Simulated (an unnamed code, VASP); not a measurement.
# SnAs: VASP beside the unnamed code

One calculation is typed for both programs; each brings its own data sets. How far apart do they land? The cell is taken from a series of runs on this material, whose earlier steps may have relaxed, scaled, displaced or heated it; both programs get it as it stands.

Program: the unnamed code. Level of theory: plane waves, with VASP 6.6.1 beside it; PBEsol. Results are calculated unless marked as measured.

## (1) Starting point

It takes space group Fm-3m (No. 225, cubic). Conventional cell: a = 5.716 Å, b = 5.716 Å, c = 5.716 Å, α = 90.00°, β = 90.00°, γ = 90.00°. Nearest to Sn lie 6 As at 2.86 Å. Nearest to As lie 6 Sn at 2.86 Å. Farther neighbours are not listed.

Structure file:

```cif
data_structure
_symmetry_space_group_name_H-M 'P 1'
_symmetry_Int_Tables_number 1
_cell_length_a 4.0419
_cell_length_b 4.0419
_cell_length_c 4.0419
_cell_angle_alpha 60.000
_cell_angle_beta 60.000
_cell_angle_gamma 60.000
_cell_volume 46.69
loop_
_atom_site_label
_atom_site_type_symbol
_atom_site_fract_x
_atom_site_fract_y
_atom_site_fract_z
_atom_site_occupancy
Sn1 Sn 0.50000 0.50000 0.50000 1
As2 As 0.00000 0.00000 0.00000 1
```

## (2) VASP: elastic constants, PBEsol

Elastic constants are differences of stresses under small strains, so they test the stress and the mesh.

Lines of VASP's logs that name or quote its potential files are left out.

File INCAR:

```
SYSTEM = SnAs
PREC = Accurate
ENCUT = 500
EDIFF = 1E-08
NELM = 120
ISMEAR = -1
SIGMA = 0.15
LREAL = .FALSE.
ALGO = Normal
GGA = PS
NBANDS = 15
LORBIT = 11
LWAVE = .FALSE.
LCHARG = .FALSE.
ISIF = 3
IBRION = 6
NFREE = 2
POTIM = 0.015
NSW = 1
LASPH = .TRUE.
GGA_COMPAT = .FALSE.
KPAR = 2
```

File POSCAR:

```
SnAs
1.0
    0.0000000000      2.8580236572      2.8580236572
    2.8580236572      0.0000000000      2.8580236572
    2.8580236572      2.8580236572      0.0000000000
Sn As
1 1
Direct
    0.5000000000      0.5000000000      0.5000000000
    0.0000000000      0.0000000000      0.0000000000
```

File KPOINTS:

```
Automatic mesh
0
Gamma
16 16 16
0 0 0
```

PAW data sets: Sn_d and As (PBE family, release 64).

Started as:

```sh
$ mpirun -np 2 vasp_std
```

Numbers of over 12 decimals in the logs are rounded to 6 here.

Log:

```text
[banner, memory and clock lines left out]
running    2 mpi-ranks, on    1 nodes
 distrk:  each k-point on    1 cores,    2 groups
 distr:  one band on    1 cores,    1 groups

 POSCAR found type information on POSCAR SnAs
 POSCAR found :  2 types and       2 ions
|                                                                             |
|               ----> ADVICE to this user running VASP <----                  |
|                                                                             |
|     You enforced a specific xc type in the INCAR file but a different       |
|     [... a line on the potential file left out ...]
|     I HOPE YOU KNOW WHAT YOU ARE DOING!                                     |
|                                                                             |

 LDA part: xc-table for (Slater+PW92), standard interpolation
 POSCAR, INCAR and KPOINTS ok, starting setup
 FFT: planning ... GRIDC
 FFT: planning ... GRID_SOFT
 FFT: planning ... GRID
 WAVECAR not read
 entering main loop
       N       E                     dE             d eps       ncg     rms          rms(c)
DAV:   1     0.107367484797E+03    0.10737E+03   -0.95074E+03  4421   0.160E+03
DAV:   2    -0.125241519624E+01   -0.10862E+03   -0.10582E+03  4644   0.366E+02
DAV:   3    -0.950065994760E+01   -0.82482E+01   -0.81450E+01  5645   0.831E+01
DAV:   4    -0.967304837183E+01   -0.17239E+00   -0.17235E+00  4875   0.133E+01
DAV:   5    -0.967781644586E+01   -0.47681E-02   -0.47680E-02  6000   0.222E+00    0.274E+00
DAV:   6    -0.957623641172E+01    0.10158E+00   -0.19293E-01  6571   0.481E+00    0.161E+00
DAV:   7    -0.956789287405E+01    0.83435E-02   -0.44136E-02  5883   0.174E+00    0.537E-01
DAV:   8    -0.956687335163E+01    0.10195E-02   -0.37929E-03  5407   0.691E-01    0.676E-02
DAV:   9    -0.956686717432E+01    0.61773E-05   -0.32135E-04  5907   0.208E-01    0.569E-02
DAV:  10    -0.956686710327E+01    0.71057E-07   -0.26764E-05  5176   0.372E-02    0.321E-02
DAV:  11    -0.956686492330E+01    0.21800E-05   -0.85121E-06  6703   0.301E-02    0.454E-03
DAV:  12    -0.956686459845E+01    0.32484E-06   -0.86282E-07  5463   0.915E-03    0.275E-03
DAV:  13    -0.956686459121E+01    0.72450E-08   -0.14543E-08  4426   0.112E-03
   1 F= -.95668646E+01 E0= -.95401836E+01  d E =-.533620E-01
[... from here on, the cycles between the ionic steps are left out ...]
   2 F= -.95623345E+01 E0= -.95350023E+01  d E =-.546645E-01
   3 F= -.95607617E+01 E0= -.95346725E+01  d E =-.521784E-01
   9 F= -.95660207E+01 E0= -.95392945E+01  d E =-.534524E-01
  10 F= -.95660206E+01 E0= -.95392944E+01  d E =-.534524E-01
  11 F= -.95660207E+01 E0= -.95392945E+01  d E =-.534524E-01
  12 F= -.95660206E+01 E0= -.95392944E+01  d E =-.534524E-01
  13 F= -.95660207E+01 E0= -.95392945E+01  d E =-.534524E-01
  14 F= -.95666942E+01 E0= -.95400100E+01  d E =-.533684E-01
  15 F= -.95666942E+01 E0= -.95400100E+01  d E =-.533684E-01
  16 F= -.95666887E+01 E0= -.95400045E+01  d E =-.533684E-01
 Finite differences progress:
  Degree of freedom:   8/  8
  Displacement:        1/  2
  Total:              15/ 16
 bond charge predicted
       N       E                     dE             d eps       ncg     rms          rms(c)
DAV:   1    -0.956587308735E+01    0.81561E-03   -0.30151E-01 10603   0.218E+00    0.114E-01
DAV:   2    -0.956672672678E+01   -0.85364E-03   -0.96352E-03 12164   0.540E-01    0.449E-02
DAV:   3    -0.956669113544E+01    0.35591E-04   -0.10445E-04 12991   0.702E-02    0.173E-02
DAV:   4    -0.956668904406E+01    0.20914E-05   -0.16085E-05 12402   0.237E-02    0.501E-03
DAV:   5    -0.956668869528E+01    0.34878E-06   -0.19848E-06 12150   0.908E-03    0.705E-04
DAV:   6    -0.956668870884E+01   -0.13559E-07   -0.16248E-07 13539   0.281E-03    0.425E-04
DAV:   7    -0.956668870580E+01    0.30354E-08   -0.54318E-09  8856   0.571E-04
  17 F= -.95666887E+01 E0= -.95400045E+01  d E =-.533684E-01
 Finite differences progress:
  Degree of freedom:   8/  8
  Displacement:        2/  2
  Total:              16/ 16
```

Parts of OUTCAR (step 2):

```text
ion  position               nearest neighbor table
   1  0.500  0.500  0.500-   2 2.86   2 2.86   2 2.86   2 2.86   2 2.86   2 2.86
   2  0.000  0.000  0.000-   1 2.86   1 2.86   1 2.86   1 2.86   1 2.86   1 2.86

  LATTYP: Found a face centered cubic cell.
 ALAT       =     5.7160473144

 Subroutine GETGRP returns: Found 48 space group operations
 (whereof 48 operations were pure point group operations)

The static configuration has the point symmetry O_h .

 Found    145 irreducible k-points:

   k-points           NKPTS =    145   k-points in BZ     NKDIM =    145   number of bands    NBANDS=     15

   dimension x,y,z NGX =    30 NGY =   30 NGZ =   30
   dimension x,y,z NGXF=    60 NGYF=   60 NGZF=   60

   ENCUT  =  500.0 eV  36.75 Ry    6.06 a.u.   7.37  7.37  7.37*2*pi/ulx,y,z

   NELECT =      19.0000    total number of electrons

 k-points in reciprocal lattice and weights: Automatic mesh
   0.00000000  0.00000000  0.00000000       0.000
   0.06250000  0.00000000  0.00000000       0.002
   0.12500000  0.00000000  0.00000000       0.002
   0.18750000  0.00000000  0.00000000       0.002
   0.25000000  0.00000000  0.00000000       0.002
   0.31250000  0.00000000  0.00000000       0.002
   0.37500000  0.00000000  0.00000000       0.002
   0.43750000  0.00000000  0.00000000       0.002
   0.50000000  0.00000000  0.00000000       0.001
[...]
-0.31250000  0.50000000  0.18750000       0.003
  -0.25000000  0.50000000  0.25000000       0.001

 average (electrostatic) potential at core
       1 -99.8994       2 -47.4503

 E-fermi :   6.9283

 k-point     1 :       0.0000    0.0000    0.0000
  band No.  band energies     occupation
    ...
      6      -6.2608      2.00000
      7       4.3094      2.00000
      8       5.8671      1.99831
      9       5.8679      1.99830
     10       5.8679      1.99830
     11      12.4384      0.00000
     12      12.4384      0.00000
     13      12.4456      0.00000
     14      12.9584      0.00000
     15      12.9647      0.00000

 k-point     2 :       0.0625    0.0000    0.0000
  band No.  band energies     occupation
    ...
      6      -6.2137      2.00000
      7       3.8506      2.00000
      8       5.8720      1.99825
      9       5.8726      1.99825
     10       6.2349      1.98054
     11      12.0727      0.00000
     12      12.1034      0.00000
     13      12.1137      0.00000
     14      12.9845      0.00000
     15      13.0932      0.00000

 k-point     3 :       0.1250    0.0000    0.0000
  band No.  band energies     occupation
    ...
      6      -6.0731      2.00000
      7       2.9784      2.00000
      8       5.8887      1.99805
      9       5.8893      1.99804
     10       6.8242      1.33354
     11      11.4170      0.00000
     12      11.4178      0.00000
     13      11.4722      0.00000
     14      12.9654      0.00000
     15      13.4011      0.00000

  Total        0.0389477      0.0303733      0.0303733      0.0000000     -0.0000000      0.0000000
  in kB        1.3364879      1.0422582      1.0422582      0.0000000     -0.0000000      0.0000000
  external PRESSURE =       1.1403348 kB  Pullay stress =       0.0000000 kB

  energy-cutoff  :      500.00
  volume of cell :       46.69
      direct lattice vectors                 reciprocal lattice vectors
     0.000000000  2.858023657  2.858023657    -0.174946068  0.174946068  0.174946068
     2.858023657  0.000000000  2.858023657     0.174946068 -0.174946068  0.174946068
     2.858023657  2.858023657  0.000000000     0.174946068  0.174946068 -0.174946068

 POSITION                                       TOTAL-FORCE (eV/Angst)
 -----------------------------------------------------------------------------------
      2.85802      2.85802      2.85802        -0.023515      0.000000      0.000000
     -0.01500      0.00000      0.00000         0.023515      0.000000      0.000000
 -----------------------------------------------------------------------------------
    total drift:                               -0.000004      0.000000      0.000000

  FREE ENERGIE OF THE ION-ELECTRON SYSTEM (eV)
  ---------------------------------------------------
  free  energy   TOTEN  =        -9.5666887058 eV

  energy  without entropy=       -9.5133202643  energy(sigma->0) =       -9.54000449

  SYMMETRIZED ELASTIC MODULI (kBar)
 Direction    XX          YY          ZZ          XY          YZ          ZX
 --------------------------------------------------------------------------------
 XX        1622.7989    281.0036    281.0036      0.0000      0.0000      0.0000
 YY         281.0036   1622.7989    281.0036     -0.0000      0.0000      0.0000
 ZZ         281.0036    281.0036   1622.7989      0.0000     -0.0000     -0.0000
 XY           0.0000     -0.0000      0.0000    259.1718     -0.0000      0.0000
 YZ           0.0000      0.0000     -0.0000     -0.0000    259.1718      0.0000
 ZX           0.0000      0.0000     -0.0000      0.0000      0.0000    259.1718
 --------------------------------------------------------------------------------

 Eigenvectors and eigenvalues of the dynamical matrix
 ----------------------------------------------------

   1 f  =    2.882515 THz    18.111374 2PiTHz   96.150339 cm-1    11.921117 meV
             X         Y         Z           dx          dy          dz
      2.858024  2.858024  2.858024    -0.620059   -0.000000    0.000000
      0.000000  0.000000  0.000000     0.784555    0.000000    0.000000

   2 f  =    2.882515 THz    18.111374 2PiTHz   96.150339 cm-1    11.921117 meV
             X         Y         Z           dx          dy          dz
      2.858024  2.858024  2.858024     0.000000   -0.620059   -0.000000
      0.000000  0.000000  0.000000    -0.000000    0.784555   -0.000000

   3 f  =    2.882515 THz    18.111374 2PiTHz   96.150339 cm-1    11.921117 meV
             X         Y         Z           dx          dy          dz
      2.858024  2.858024  2.858024     0.000000    0.000000   -0.620059
      0.000000  0.000000  0.000000     0.000000    0.000000    0.784555

   4 f/i=    0.007274 THz     0.045704 2PiTHz    0.242636 cm-1     0.030083 meV
             X         Y         Z           dx          dy          dz
      2.858024  2.858024  2.858024     0.684063   -0.384168    0.000605
      0.000000  0.000000  0.000000     0.540636   -0.303620    0.000478

   5 f/i=    0.007274 THz     0.045704 2PiTHz    0.242636 cm-1     0.030083 meV
             X         Y         Z           dx          dy          dz
      2.858024  2.858024  2.858024     0.370004    0.658509   -0.212108
      0.000000  0.000000  0.000000     0.292426    0.520440   -0.167636

   6 f/i=    0.007274 THz     0.045704 2PiTHz    0.242636 cm-1     0.030083 meV
             X         Y         Z           dx          dy          dz
      2.858024  2.858024  2.858024    -0.103354   -0.185225   -0.755339
      0.000000  0.000000  0.000000    -0.081684   -0.146389   -0.596968

 ELASTIC MODULI CONTR FROM IONIC RELAXATION (kBar)
 Direction    XX          YY          ZZ          XY          YZ          ZX
 --------------------------------------------------------------------------------
 XX           0.0000      0.0000      0.0000      0.0000      0.0000      0.0000
 YY           0.0000      0.0000      0.0000      0.0000      0.0000      0.0000
 ZZ           0.0000      0.0000      0.0000      0.0000      0.0000      0.0000
 XY           0.0000      0.0000      0.0000      0.0000      0.0000      0.0000
 YZ           0.0000      0.0000      0.0000      0.0000      0.0000      0.0000
 ZX           0.0000      0.0000      0.0000      0.0000      0.0000      0.0000
 --------------------------------------------------------------------------------

 TOTAL ELASTIC MODULI (kBar)
 Direction    XX          YY          ZZ          XY          YZ          ZX
 --------------------------------------------------------------------------------
 XX        1622.7989    281.0036    281.0036      0.0000      0.0000      0.0000
 YY         281.0036   1622.7989    281.0036     -0.0000      0.0000      0.0000
 ZZ         281.0036    281.0036   1622.7989      0.0000     -0.0000     -0.0000
 XY           0.0000     -0.0000      0.0000    259.1718     -0.0000      0.0000
 YZ           0.0000      0.0000     -0.0000     -0.0000    259.1718      0.0000
 ZX           0.0000      0.0000     -0.0000      0.0000      0.0000    259.1718
 --------------------------------------------------------------------------------

 total charge
# of ion       s       p       d       tot
------------------------------------------
    1        1.226   0.949  10.016  12.191
    2        1.268   1.440   0.034   2.742
--------------------------------------------------
tot          2.493   2.389  10.050  14.933

[... 3 further parts left out ...]
```

CONTCAR:

```
SnAs
   1.00000000000000
     0.0000000000000000    2.8580236572000000    2.8580236572000000
     2.8580236572000000    0.0000000000000000    2.8580236572000000
     2.8580236572000000    2.8580236572000000    0.0000000000000000
  Sn              As
     1     1
Direct
     0.5000000000000000    0.5000000000000000    0.5000000000000000
     0.0026241910143416   -0.0026241910143416   -0.0026241910143416
```

Levels, forces or a CONTCAR printed for this step are those of its last displaced cell, not of the structure at rest.

[end of part 1 of 2]

[Lines on the potential files, build, host, timing and source positions are cut from VASP's logs without a mark.]

[Logs are printed without paths, hosts, clocks, repeated set-up lines and the standing remarks that a program may print on its own settings, such as how far it seeks lower states.]

[Hosts, paths, dates, database ids (printed as entryN), source tags and the programs' standing remarks are cut or masked in the printed files.]

[VASP runs that did not converge can be left out without a line of their own.]
